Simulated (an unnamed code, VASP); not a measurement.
# BN: VASP beside the unnamed code, part 2 of 2

Aim: how closely do two programs agree when they are given the same cell, functional and k mesh? The structure shown is the end of the unnamed-code relaxation below.

VASP 6.6.1 and the unnamed code.

So far. Step 3 (VASP: single point, PBEsol, pair 1): The run ends at a pressure of 0.29 GPa.

**4. Side by side**

Known differences besides the potentials themselves: fixed occupations in the unnamed code, narrow Gaussian smearing in VASP; the cutoff is 420 eV in the unnamed code and 600 eV in VASP; the unnamed code makes its cores anew for this functional, VASP keeps those of its PBE data sets; the unnamed code's pressure holds a Pulay correction, VASP's none. Total energies have different zeros and are not compared.

The two programs side by side:

| quantity | unnamed code | VASP | difference |
| --- | --- | --- | --- |
| pressure (GPa) | 0.17 | 0.29 | -0.12 |
| gap on the k mesh (eV) | 4.361 | 4.352 | +0.009 |

A gap on the mesh is an upper bound, since the band edges may lie between its points.

**5. The unnamed code: relaxation, PBEsol**

This run makes the geometry at which the two programs are then compared. The cell compared in this pair holds 38.80 Å³, against 37.65 Å³ for the pair before.

The structure compared here is the end of the unnamed-code relaxation.

Input file input.yaml:

```yaml
crystal:
  lattice:
    - [2.5167889545, 0.0, 0.0]
    - [-1.2583944772, 2.1796031706, 0.0]
    - [0.0, 0.0, 7.0721948349]
  atoms:
    - { symbol: B, position: [0.3333333333, 0.6666666667, 0.25] }
    - { symbol: B, position: [0.6666666667, 0.3333333333, 0.75] }
    - { symbol: "N", position: [0.3333333333, 0.6666666667, 0.75] }
    - { symbol: "N", position: [0.6666666667, 0.3333333333, 0.25] }
kpoints:
  mp_grid: { grid: [9, 9, 4] }
hamiltonian:
  xc: pbesol
scf:
  occupations: { method: fixed }
output:
  forces: true
  stress: true
  eigenvalues: true
relax:
  adjacent_minimum: "off"
  f_tol: 0.001
  max_steps: 60
  cell: { stress_tol: 0.01, fix: [volume] }
```

The run is started by

```bash
$ dft run input.yaml --threads 4 --pin off --max-ram 7168MiB --backend cpu --events-out ev --progress --plain --runs-dir out
```

Numbers of over 12 decimals in the logs are rounded to 6 here.

The program printed:

```text
[...]
Crystal: 4 atoms, lattice volume = 38.795 Å³
Basis set: ecut = 420 eV, 761 PW (Γ), exchange–correlation on 36×36×96 points (8 copies of the dense FFT grid, shifted against one another)
Bands: 12, of which v1, the nominal top of the filled ones, is band 8 counted from 1 (7 counted from 0)
Symmetry: 24 space group operations
[...]
k-points: 36 of 324
[...]
cell:  # Å, volume = 38.7952 Å³
    - [2.504571, -2.8727355007751974e-11, 2.2717487526185355e-19]
    - [-1.252286, 2.169022, -1.135874376286707e-19]
    - [6.383630127424684e-19, 0, 7.141361]
  atoms:
    - { symbol: B, position: [0.333333, 0.666667, 0.25] }
    - { symbol: B, position: [0.666667, 0.333333, 0.75] }
    - { symbol: N, position: [0.333333, 0.666667, 0.75] }
    - { symbol: N, position: [0.666667, 0.333333, 0.25] }
[key lines of the parts left out:]
SCF converged after 5 iterations
Free energy (F): -1067.558622 eV
Fermi energy:    3.922920 eV
P = ⅓ Tr σ = -0.1141 GPa (-1.141 kbar)
```

Run time: 3.9 s. Hardware: 4 threads of Arm Neoverse N1, shared host; peak memory 0.3 GiB.

**6. VASP: single point, PBEsol, pair 2**

The same cell, functional and mesh now go to VASP, with its own data sets.

Input file INCAR:

```
SYSTEM = BN
PREC = Accurate
ENCUT = 600
EDIFF = 1E-06
NELM = 120
ISMEAR = 0
SIGMA = 0.01
LREAL = .FALSE.
ALGO = Normal
GGA = PS
NBANDS = 14
LORBIT = 11
LWAVE = .FALSE.
LCHARG = .FALSE.
ISIF = 2
LASPH = .TRUE.
GGA_COMPAT = .FALSE.
EFERMI = MIDGAP
KPAR = 2
```

Input file POSCAR:

```
BN
1.0
    2.5045713938      0.0000000000      0.0000000000
   -1.2522856969      2.1690224526      0.0000000000
    0.0000000000      0.0000000000      7.1413609338
B N
2 2
Direct
    0.3333333333      0.6666666667      0.2500000000
    0.6666666667      0.3333333333      0.7500000000
    0.3333333333      0.6666666667      0.7500000000
    0.6666666667      0.3333333333      0.2500000000
```

Input file KPOINTS:

```
Automatic mesh
0
Gamma
9 9 4
0 0 0
```

The projector-augmented-wave data sets are B and N (PBE family, release 64).

The run is started by

```bash
$ mpirun -np 2 vasp_std
```

The program printed:

```text
[banner, memory and clock lines left out]
running    2 mpi-ranks, on    1 nodes
[...]
[... a notice as in an earlier step ...]

 LDA part: xc-table for (Slater+PW92), standard interpolation
 POSCAR, INCAR and KPOINTS ok, starting setup
[...]
entering main loop
       N       E                     dE             d eps       ncg     rms          rms(c)
DAV:   1     0.642274888970E+02    0.64227E+02   -0.86663E+03  1008   0.117E+03
DAV:   2    -0.354841847907E+02   -0.99712E+02   -0.90019E+02  1410   0.263E+02
DAV:   3    -0.400492854699E+02   -0.45651E+01   -0.45284E+01  1332   0.579E+01
DAV:   4    -0.400933349112E+02   -0.44049E-01   -0.44010E-01  1182   0.582E+00
[...]
DAV:  11    -0.365776176924E+02   -0.14332E-03   -0.11916E-04  1242   0.927E-02    0.237E-02
DAV:  12    -0.365776237812E+02   -0.60889E-05   -0.30916E-05  1092   0.427E-02    0.289E-03
DAV:  13    -0.365776239242E+02   -0.14297E-06   -0.96224E-07  1044   0.812E-03
   1 F= -.36577624E+02 E0= -.36577624E+02  d E =0.000000E+00
```

OUTCAR, selected parts (step 6):

```text
  Total        0.0417978      0.0417978     -0.0861121      0.0000000      0.0000000      0.0000000
  in kB        1.7261759      1.7261759     -3.5562828      0.0000000      0.0000000      0.0000000
  external PRESSURE =      -0.0346437 kB  Pullay stress =       0.0000000 kB

 POSITION                                       TOTAL-FORCE (eV/Angst)
 -----------------------------------------------------------------------------------
     -0.00000      1.44601      1.78534         0.000000     -0.000000      0.000000
      1.25229      0.72301      5.35602        -0.000000     -0.000000      0.000000
     -0.00000      1.44601      5.35602        -0.000000      0.000000      0.000000
      1.25229      0.72301      1.78534         0.000000     -0.000000      0.000000
 -----------------------------------------------------------------------------------
    total drift:                                0.000000     -0.000000      0.000000

  FREE ENERGIE OF THE ION-ELECTRON SYSTEM (eV)
  ---------------------------------------------------
  free  energy   TOTEN  =       -36.5776239242 eV

  energy  without entropy=      -36.5776239242  energy(sigma->0) =      -36.57762392

[... 1 part as in an earlier step ...]

[... 2 further parts left out ...]
[key lines of the parts left out:]
E-fermi :   3.8245
```

The run ends at a pressure of 0.00 GPa.

**7. Differences**

Compared:

| quantity | unnamed code | VASP | difference |
| --- | --- | --- | --- |
| pressure (GPa) | -0.11 | 0.00 | -0.11 |
| gap on the k mesh (eV) | 4.403 | 4.393 | +0.010 |

A gap on the mesh is an upper bound, since the band edges may lie between its points.

**8. What came out**

```json
{"difference in gap on the k mesh (single point, PBEsol, pair 1)": "0.0089 eV", "difference in gap on the k mesh (single point, PBEsol, pair 2)": "0.0096 eV"}
```

What this shows: The difference in gap on the k mesh is 0.0096 eV (single point, PBEsol, pair 2), within the 0.08 eV picked in this series as the mark of a large difference. How closely two codes agree says nothing of how well the functional describes the real material.

[Lines on the potential files, build, host, timing and source positions are cut from VASP's logs without a mark.]

[Logs are printed without paths, hosts, clocks, repeated set-up lines and the standing remarks that a program may print on its own settings, such as how far it seeks lower states.]

[Hosts, paths, dates, database ids (printed as entryN), source tags and the programs' standing remarks are cut or masked in the printed files.]

[VASP runs that did not converge can be left out without a line of their own.]
